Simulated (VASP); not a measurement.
# ZrCu (Pm-3m) in VASP: a series of runs

Runs on ZrCu. Level: r2SCAN. Tasks: relaxation of cell and atoms.

Everything below comes from runs of VASP 6.6.1. Logs are shortened: lines on timing, memory, paths and dates and some standing lists are left out, and cuts for length are marked.

## Step 1: The cell of the first run

The structure is cubic, space group Pm-3m (No. 221). The conventional cell has a = 3.253 Å, b = 3.253 Å, c = 3.253 Å, α = 90.00°, β = 90.00°, γ = 90.00°. Within 3.7 Å of Zr (site symmetry m-3m) lie 8 Cu at 2.82 Å and 6 Zr at 3.25 Å. Cu (site symmetry m-3m) has 8 Zr at 2.82 Å and 6 Cu at 3.25 Å within 3.7 Å.

## Step 2: Relaxation of cell and atoms, r2SCAN, target pressure -2 GPa, at which the enthalpy is minimised

File POSCAR:

```
ZrCu
1.0
    3.2526640000      0.0000000000      0.0000000000
    0.0000000000      3.2526640000      0.0000000000
    0.0000000000      0.0000000000      3.2526640000
Zr Cu
1 1
Direct
    0.5000000000      0.5000000000      0.5000000000
    0.0000000000      0.0000000000      0.0000000000
```

File INCAR.step1:

```
PREC     = Accurate       # precision mode
ENCUT    = 600            # plane-wave cutoff, eV
ISMEAR   = 1              # smearing method
SIGMA    = 0.05           # smearing width, eV
LREAL    = F              # projectors in reciprocal space
LASPH    = T              # aspherical terms in the spheres
NELM     = 100            # most SCF steps
GGA      = PE             # functional
ALGO     = Normal         # electronic algorithm
EDIFF    = 1E-4           # SCF threshold, eV
LWAVE    = T              # write WAVECAR
LCHARG   = F              # write CHGCAR
```

File INCAR.step2:

```
PREC     = Accurate       # precision mode
ENCUT    = 600            # plane-wave cutoff, eV
EDIFF    = 1E-7           # SCF threshold, eV
ISMEAR   = 1              # smearing method
SIGMA    = 0.05           # smearing width, eV
LREAL    = F              # projectors in reciprocal space
LASPH    = T              # aspherical terms in the spheres
NELM     = 100            # most SCF steps
ALGO     = Normal         # electronic algorithm
ISIF     = 3              # what is computed and relaxed
LWAVE    = F              # write WAVECAR
LCHARG   = F              # write CHGCAR
METAGGA  = R2SCAN         # meta-GGA
LMIXTAU  = T            
IBRION   = 2              # ionic algorithm
NSW      = 50             # ionic steps
EDIFFG   = -0.005         # ionic threshold
PSTRESS  = -20.0        
ISTART   = 1
```

File KPOINTS:

```
Automatic mesh
0
Gamma
  7 7 7
```

Potentials or basis: VASP PAW PBE potentials, release 64 (Zr_sv, Cu).

Started as:

```console
cat potpaw_PBE.64/Zr_sv/POTCAR potpaw_PBE.64/Cu/POTCAR > POTCAR
cp INCAR.step1 INCAR
mpirun -np 1 vasp_std > vasp.out
cp INCAR.step2 INCAR
mpirun -np 1 vasp_std > vasp.out
```

OUTCAR:

```text
PREC = Accurate
   ENCUT = 600
   EDIFF = 1E-7
   ISMEAR = 1
   LREAL = F
   LASPH = T
   NELM = 100
   ISIF = 3
   METAGGA = R2SCAN
   IBRION = 2
   NSW = 50
   EDIFFG = -0.005
   PSTRESS = -20.0
   ISTART = 1

 ion  position               nearest neighbor table
   1  0.500  0.500  0.500-   2 2.82   2 2.82   2 2.82   2 2.82   2 2.82   2 2.82   2 2.82   2 2.82

   2  0.000  0.000  0.000-   1 2.82   1 2.82   1 2.82   1 2.82   1 2.82   1 2.82   1 2.82   1 2.82

  LATTYP: Found a simple cubic cell.
 ALAT       =     3.2526640000

  Lattice vectors:

 A1 = (   3.2526640000,   0.0000000000,   0.0000000000)
 A2 = (   0.0000000000,   3.2526640000,   0.0000000000)
 A3 = (   0.0000000000,   0.0000000000,   3.2526640000)

Analysis of symmetry for initial positions (statically):
=====================================================================
 Subroutine PRICEL returns:
 Original cell was already a primitive cell.

 Routine SETGRP: Setting up the symmetry group for a
 simple cubic supercell.

 Subroutine GETGRP returns: Found 48 space group operations
 (whereof 48 operations were pure point group operations)
 out of a pool of 48 trial point group operations.

The static configuration has the point symmetry O_h .

Analysis of symmetry for dynamics (positions and initial velocities):
=====================================================================
 Subroutine PRICEL returns:
 Original cell was already a primitive cell.

 Routine SETGRP: Setting up the symmetry group for a
 simple cubic supercell.

 Subroutine GETGRP returns: Found 48 space group operations
 (whereof 48 operations were pure point group operations)
 out of a pool of 48 trial point group operations.

The dynamic configuration has the point symmetry O_h .

 Subroutine INISYM returns: Found 48 space group operations
 (whereof 48 operations are pure point group operations),
 and found     1 'primitive' translations

----------------------------------------------------------------------------------------

                                     Primitive cell

  volume of cell :      34.4126

  direct lattice vectors                    reciprocal lattice vectors
     3.252664000  0.000000000  0.000000000     0.307440301  0.000000000  0.000000000
     0.000000000  3.252664000  0.000000000     0.000000000  0.307440301  0.000000000
     0.000000000  0.000000000  3.252664000     0.000000000  0.000000000  0.307440301

  length of vectors
     3.252664000  3.252664000  3.252664000     0.307440301  0.307440301  0.307440301

  position of ions in fractional coordinates (direct lattice)
     0.500000000  0.500000000  0.500000000
     0.000000000  0.000000000  0.000000000

  ion indices of the primitive-cell ions
   primitive index   ion index
                 1           1
                 2           2

----------------------------------------------------------------------------------------

 KPOINTS: Automatic mesh

Automatic generation of k-mesh.
 Grid dimensions read from file:
 generate k-points for:    7    7    7

 Generating k-lattice:

  Cartesian coordinates                     Fractional coordinates (reciprocal lattice)
     0.043920043  0.000000000  0.000000000     0.142857143  0.000000000  0.000000000
     0.000000000  0.043920043  0.000000000     0.000000000  0.142857143  0.000000000
     0.000000000  0.000000000  0.043920043     0.000000000  0.000000000  0.142857143

  Length of vectors
     0.043920043  0.043920043  0.043920043

  Shift w.r.t. Gamma in fractional coordinates (k-lattice)
     0.000000000  0.000000000  0.000000000

 Subroutine IBZKPT returns following result:
 ===========================================

 Found     20 irreducible k-points:

 Following reciprocal coordinates:
            Coordinates               Weight
  0.000000  0.000000  0.000000      1.000000
  0.142857  0.000000  0.000000      6.000000
  0.285714  0.000000  0.000000      6.000000
  0.428571  0.000000  0.000000      6.000000
  0.142857  0.142857  0.000000     12.000000
  0.285714  0.142857  0.000000     24.000000
[... 12 lines left out ...]
  0.428571  0.428571  0.285714     24.000000
  0.428571  0.428571  0.428571      8.000000
   k-points           NKPTS =     20   k-points in BZ     NKDIM =     20   number of bands    NBANDS=     15
   number of dos      NEDOS =    301   number of ions     NIONS =      2
   total plane-waves  NPLWV =  21952
   dimension x,y,z NGX =    28 NGY =   28 NGZ =   28
   dimension x,y,z NGXF=    56 NGYF=   56 NGZF=   56
   ions per type =               1   1
   NGX,Y,Z   is equivalent  to a cutoff of  14.31, 14.31, 14.31 a.u.
   NGXF,Y,Z  is equivalent  to a cutoff of  28.62, 28.62, 28.62 a.u.
 SYSTEM =  unknown system
   PREC   = accura    normal or accurate (medium, high low for compatibility)
   ISTART =      1    job   : 0-new  1-cont  2-samecut
   ICHARG =      0    charge: 1-file 2-atom 10-const
   ISPIN  =      1    spin polarized calculation?
   LNONCOLLINEAR =      F non collinear calculations
   LSORBIT =      F    spin-orbit coupling
   LASPH  =      T    aspherical Exc in radial PAW
   ENCUT  =  600.0 eV  44.10 Ry    6.64 a.u.   6.50  6.50  6.50*2*pi/ulx,y,z
   NELM   =    100;   NELMIN=  2; NELMDL=  0     # of ELM steps
   EDIFF  = 0.1E-06   stopping-criterion for ELM
   LREAL  =      F    real-space projection
   EDIFFG = -.5E-02   stopping-criterion for IOM
   NSW    =     50    number of steps for IOM
   IBRION =      2    ionic relax: 0-MD 1-quasi-New 2-CG
   NFREE  =      1    steps in history (QN), initial steepest desc. (CG)
   ISIF   =      3    stress and relaxation
   ISYM   =      2    0-nonsym 1-usesym 2-fastsym
   POTIM  = 0.5000    time-step for ionic-motion
   TEBEG  =    0.0;   TEEND  =   0.0 temperature during run
   PSTRESS=  -20.0 pullay stress
   NELECT =      23.0000    total number of electrons
   NUPDOWN=      -1.0000    fix difference up-down
   EMIN   =  10.00;   EMAX   =-10.00  energy-range for DOS
   EFERMI =   0.00;   METHOD = LEGACY
   ISMEAR =     1;   SIGMA  =   0.05  broadening in eV -4-tet -1-fermi 0-gaus
   EFERMI_NEDOS =   21; number of points for ismear=-14 and -15
   IALGO  =     38    algorithm
   IMIX   =      4    mixing-type and parameters
     AMIX     =   0.40;   BMIX     =  1.00
     AMIX_MAG =   1.60;   BMIX_MAG =  1.00
  volume/ion in A,a.u.               =      17.21       116.11
  Fermi-wavevector in a.u.,A,eV,Ry     =   1.431347  2.704853 27.874990  2.048754
  Thomas-Fermi vector in A             =   2.551093
   LORBIT       =      0    0 simple, 1 ext, 2 COOP (PROOUT), +10 PAW based schemes
   METAGGA = R2SCAN    functional components
   LHFCALC =     F    Hartree Fock is set to
   AEXX    =    0.0000 exact exchange contribution
   IVDW    =     0    specifies the selected vdW correction
   LEPSILON=     F    determine dielectric tensor
   LRPA    =     F    only Hartree local field effects (RPA)
 conjugate gradient relaxation of ions
 non-spin polarized calculation
 Methfessel and Paxton  Order N= 1 SIGMA  =   0.05
  energy-cutoff  :      600.00
  volume of cell :       34.41
 maximum number of plane-waves:      1189
 NGX is ok and might be reduce to    28
   NGX = 13   NGY = 13   NGZ = 13

--------------------------------------- Ionic step        1  -------------------------------------------

 number of electron      23.0000016 magnetization

 Free energy of the ion-electron system (eV)
  ---------------------------------------------------
  ext. energy  EPLUGINS =         0.00000000
  ---------------------------------------------------
  free energy    TOTEN  =       -33.74651348 eV

  energy without entropy =      -33.74572088  energy(sigma->0) =      -33.74624928

------------------------ aborting loop because EDIFF is reached ----------------------------------------

  FORCE on cell =-STRESS in cart. coord.  units (eV):
  Direction    XX          YY          ZZ          XY          YZ          ZX
  --------------------------------------------------------------------------------------
  -------------------------------------------------------------------------------------
  Total        0.1382375      0.1382375      0.1382375     -0.0000000     -0.0000000      0.0000000
  in kB        6.4360431      6.4360431      6.4360431     -0.0000000     -0.0000000      0.0000000
  external PRESSURE =      26.4360431 kB  Pullay stress =     -20.0000000 kB

 VOLUME and BASIS-vectors are now :
 -----------------------------------------------------------------------------
  energy-cutoff  :      600.00
  volume of cell :       34.41
      direct lattice vectors                 reciprocal lattice vectors
     3.252664000  0.000000000  0.000000000     0.307440301  0.000000000  0.000000000
     0.000000000  3.252664000  0.000000000     0.000000000  0.307440301  0.000000000
     0.000000000  0.000000000  3.252664000     0.000000000  0.000000000  0.307440301
[... 46 lines left out ...]
  FREE ENERGIE OF THE ION-ELECTRON SYSTEM (eV)
  ---------------------------------------------------
  free  energy   TOTEN  =       -33.7300716792 eV

  energy  without entropy=      -33.7296828845  energy(sigma->0) =      -33.72994208

  enthalpy is  TOTEN    =       -34.1775383200 eV   P V=       -0.4474666407

--------------------------------------- Ionic step        3  -------------------------------------------

 number of electron      23.0000007 magnetization

 Free energy of the ion-electron system (eV)
  ---------------------------------------------------
  ext. energy  EPLUGINS =         0.00000000
  ---------------------------------------------------
  free energy    TOTEN  =       -33.74321023 eV

  energy without entropy =      -33.74261807  energy(sigma->0) =      -33.74301285

 E-fermi :   8.4838     XC(G=0): -12.6031

 val. band max:        8.4738853619   @ k =   0.1429   0.1429   0.1429
 cond. band min:       8.4964602732   @ k =   0.2857   0.1429   0.1429
 fundamental gap:      0.0225749113
 Fermi energy:         8.4838286234

 k-point     1 :       0.0000    0.0000    0.0000
  band No.  band energies     occupation
      1     -42.1511      2.00000
      2     -19.2647      2.00000
      3     -19.2647      2.00000
      4     -19.2647      2.00000
      5       0.9307      2.00000
      6       4.2241      2.00000
      7       4.2241      2.00000
      8       5.3846      2.00000
      9       5.3846      2.00000
     10       5.3846      2.00000
     11       8.3731      2.00753
     12       8.3731      2.00753
     13      12.6399      0.00000
     14      12.6399      0.00000
     15      12.6399      0.00000
[... 362 lines left out ...]
 POSITION                                       TOTAL-FORCE (eV/Angst)
 -----------------------------------------------------------------------------------
      1.63817      1.63817      1.63817        -0.000000     -0.000000      0.000000
      0.00000      0.00000      0.00000         0.000000      0.000000      0.000000
 -----------------------------------------------------------------------------------
    total drift:                               -0.000000      0.000000      0.000000

  FREE ENERGIE OF THE ION-ELECTRON SYSTEM (eV)
  ---------------------------------------------------
  free  energy   TOTEN  =       -33.7432102325 eV

  energy  without entropy=      -33.7426180748  energy(sigma->0) =      -33.74301285

  enthalpy is  TOTEN    =       -34.1822290948 eV   P V=       -0.4390188622

 reached required accuracy - stopping structural energy minimisation
```

Wall time 87 s (1 thread of Intel Xeon 6975P-C (Granite Rapids), shared host); peak memory 0.17 GiB.

Results:

```yaml
Free_energy: -33.7432 eV
Relaxed_volume: 17.58 Å³/atom
Relaxed_cell: a = 3.276 Å, b = 3.276 Å, c = 3.276 Å, α = 90.00°, β = 90.00°, γ = 90.00°
Space_group_after_relaxing_to_0.1_Å: Pm-3m (No. 221)
Energy_change_on_relaxing_the_run_minimises_the_enthalpy: +1.7 meV/atom
Ionic_steps: 3
Pressure_after_relaxing: -2.0 GPa
Band_gap_on_the_k_mesh: zero (an odd number of electrons rules out a gap without spin polarisation)
```

Step by step:
```tsv
step	energy change (eV)	largest force (eV/Å)	pressure (GPa)	volume (Å³)
1	0.0000	0.0000	0.64	34.41
2	0.0164	0.0000	-4.18	35.85
3	0.0033	0.0000	-2.03	35.17
```

Final structure:
```
CELL_PARAMETERS angstrom
3.27633 0.00000 0.00000
0.00000 3.27633 0.00000
0.00000 0.00000 3.27633
ATOMIC_POSITIONS crystal
Zr 0.50000 0.50000 0.50000
Cu 0.00000 0.00000 0.00000
```

Levels at points of the mesh, in eV from the Fermi level:
| k point | band 8 | band 9 | band 10 | band 11 | band 12 | band 13 | band 14 | band 15 |
| --- | --- | --- | --- | --- | --- | --- | --- | --- |
| (0.00, 0.00, 0.00) | -3.10 | -3.10 | -3.10 | -0.11 | -0.11 | 4.16 | 4.16 | 4.16 |

Caveat: the cell is relaxed towards a set pressure, so the run minimises the enthalpy, not the energy; the PAW data sets were made with another functional, which shifts forces and pressure a little.

## Step 3: Relaxation of cell and atoms, r2SCAN

POSCAR is that of step 2.

File INCAR.step1:

```
ALGO = Normal
EDIFF = 1E-4
ENCUT = 600
GGA = PE
ISMEAR = 1
LASPH = True
LCHARG = False
LREAL = False
LWAVE = True
NELM = 80
PREC = Accurate
SIGMA = 0.05
```

File INCAR.step2:

```
ALGO = Normal
EDIFF = 1E-6
EDIFFG = -0.005
ENCUT = 600
IBRION = 2
ISIF = 3
ISMEAR = 1
ISTART = 1
LASPH = True
LCHARG = False
LMIXTAU = True
LREAL = False
LWAVE = False
METAGGA = R2SCAN
NELM = 80
NSW = 50
PREC = Accurate
SIGMA = 0.05
```

File KPOINTS:

```
k-points
0
Gamma
  7 7 7
```

Potentials or basis: VASP PAW PBE potentials, release 64 (Zr_sv, Cu).

Started as:

```console
cat potpaw_PBE.64/Zr_sv/POTCAR potpaw_PBE.64/Cu/POTCAR > POTCAR
cp INCAR.step1 INCAR
mpirun -np 1 vasp_std > vasp.out
cp INCAR.step2 INCAR
mpirun -np 1 vasp_std > vasp.out
```

Run time: 68 s. Hardware: 1 thread of Intel Xeon 6975P-C (Granite Rapids), shared host; peak memory 0.17 GiB.

Results (log left out):

```yaml
Free_energy: -33.7469 eV
Relaxed_volume: 17.30 Å³/atom
Relaxed_cell: a = 3.258 Å, b = 3.258 Å, c = 3.258 Å, α = 90.00°, β = 90.00°, γ = 90.00°
Space_group_after_relaxing_to_0.1_Å: Pm-3m (No. 221)
Energy_gained_by_relaxing: 0.2 meV/atom
Ionic_steps: 3
Pressure_after_relaxing: 0.0 GPa
Band_gap_on_the_k_mesh: zero (an odd number of electrons rules out a gap without spin polarisation)
```

Step by step:
```csv
step,energy change (eV),largest force (eV/Å),pressure (GPa),volume (Å³)
1,0.0000,0.0000,0.63,34.41
2,-0.0001,0.0000,-0.61,34.75
3,-0.0004,0.0000,0.02,34.60
```

Final structure:
```
CELL_PARAMETERS angstrom
3.25849 0.00000 0.00000
0.00000 3.25849 0.00000
0.00000 0.00000 3.25849
ATOMIC_POSITIONS crystal
Zr 0.50000 0.50000 0.50000
Cu 0.00000 0.00000 0.00000
```

Levels at points of the mesh, in eV from the Fermi level:
```tsv
k point	band 10	band 11	band 12	band 13	band 14	band 15
(0.00, 0.00, 0.00)	-3.15	-0.11	-0.11	4.24	4.24	4.24
```

Caveat: the PAW data sets were made with another functional, which shifts forces and pressure a little.

## Step 4: Relaxation of cell and atoms, r2SCAN, target pressure 2 GPa, at which the enthalpy is minimised

POSCAR is that of step 3.

File INCAR.step1:

```
SYSTEM = ZrCu
  PREC = Accurate
  ENCUT = 600
  ISMEAR = 1
  SIGMA = 0.05
  LREAL = .FALSE.
  LASPH = .TRUE.
  NELM = 100
  GGA = PE
  ALGO = Normal
  EDIFF = 1E-4
  LWAVE = .TRUE.
  LCHARG = .FALSE.
```

File INCAR.step2:

```
SYSTEM = ZrCu
  PREC = Accurate
  ENCUT = 600
  EDIFF = 1E-6
  ISMEAR = 1
  SIGMA = 0.05
  LREAL = .FALSE.
  LASPH = .TRUE.
  NELM = 100
  ALGO = Normal
  ISIF = 3
  LWAVE = .FALSE.
  LCHARG = .FALSE.
  METAGGA = R2SCAN
  LMIXTAU = .TRUE.
  IBRION = 2
  NSW = 50
  EDIFFG = -0.005
  PSTRESS = 20.0
  ISTART = 1
```

File KPOINTS:

```
Automatic mesh
0
G
  7 7 7
  0 0 0
```

Started as:

```console
cat potpaw_PBE.64/Zr_sv/POTCAR potpaw_PBE.64/Cu/POTCAR > POTCAR
cp INCAR.step1 INCAR
mpirun -np 1 vasp_std > vasp.out
cp INCAR.step2 INCAR
mpirun -np 1 vasp_std > vasp.out
```

Run time: 82 s. Hardware: 1 thread of Intel Xeon 6975P-C (Granite Rapids), shared host; peak memory 0.17 GiB.

The run converged. Its results:

| Quantity | Value |
| --- | --- |
| Free energy | -33.7435 eV |
| Relaxed volume | 17.03 Å³/atom |
| Relaxed cell | a = 3.241 Å, b = 3.241 Å, c = 3.241 Å, α = 90.00°, β = 90.00°, γ = 90.00° |
| Space group after relaxing (to 0.1 Å) | Pm-3m (No. 221) |
| Energy change on relaxing (the run minimises the enthalpy) | +1.5 meV/atom |
| Ionic steps | 4 |
| Pressure after relaxing | 2.0 GPa |
| Band gap on the k mesh | zero (an odd number of electrons rules out a gap without spin polarisation) |

The path:
```
step  energy change (eV)  largest force (eV/Å)  pressure (GPa)  volume (Å³)
   1              0.0000                0.0000            0.63        34.41
   2              0.0094                0.0000            3.48        33.69
   3              0.0028                0.0000            1.94        34.07
   4              0.0030                0.0000            2.01        34.06
```

Final structure:
```
Zr Cu
1.0
     3.24149    0.00000    0.00000
     0.00000    3.24149    0.00000
     0.00000    0.00000    3.24149
Zr Cu
1 1
Direct
  0.50000 0.50000 0.50000
  0.00000 0.00000 0.00000
```

Levels at points of the mesh, in eV from the Fermi level:
| k point | band 9 | band 10 | band 11 | band 12 | band 13 | band 14 | band 15 |
| --- | --- | --- | --- | --- | --- | --- | --- |
| (0.00, 0.00, 0.00) | -3.19 | -3.19 | -0.11 | -0.11 | 4.31 | 4.31 | 4.31 |

Caveat: the cell is relaxed towards a set pressure, so the run minimises the enthalpy, not the energy; the PAW data sets were made with another functional, which shifts forces and pressure a little.

## Step 5: Overview

| cell | gap on the mesh (eV) | pressure (GPa) |
| --- | --- | --- |
| relaxed to -2 GPa | none | -2.0 |
| relaxed | none | 0.0 |
| relaxed to 2 GPa | none | 2.0 |

Alike in all rows: task relaxation of cell and atoms; level r2SCAN; potentials or basis VASP PAW PBE potentials, release 64 (Zr_sv, Cu); no spin polarisation; k mesh 7 × 7 × 7; cutoff (eV) 600; smearing methfessel-paxton 0.05 eV.

Caveats: the PAW data sets were made with another functional, which shifts forces and pressure a little; the cell is relaxed towards a set pressure, so the run minimises the enthalpy, not the energy (at least some runs).

Total energies depend on the potentials used, so only differences within one code and one set of settings carry meaning.
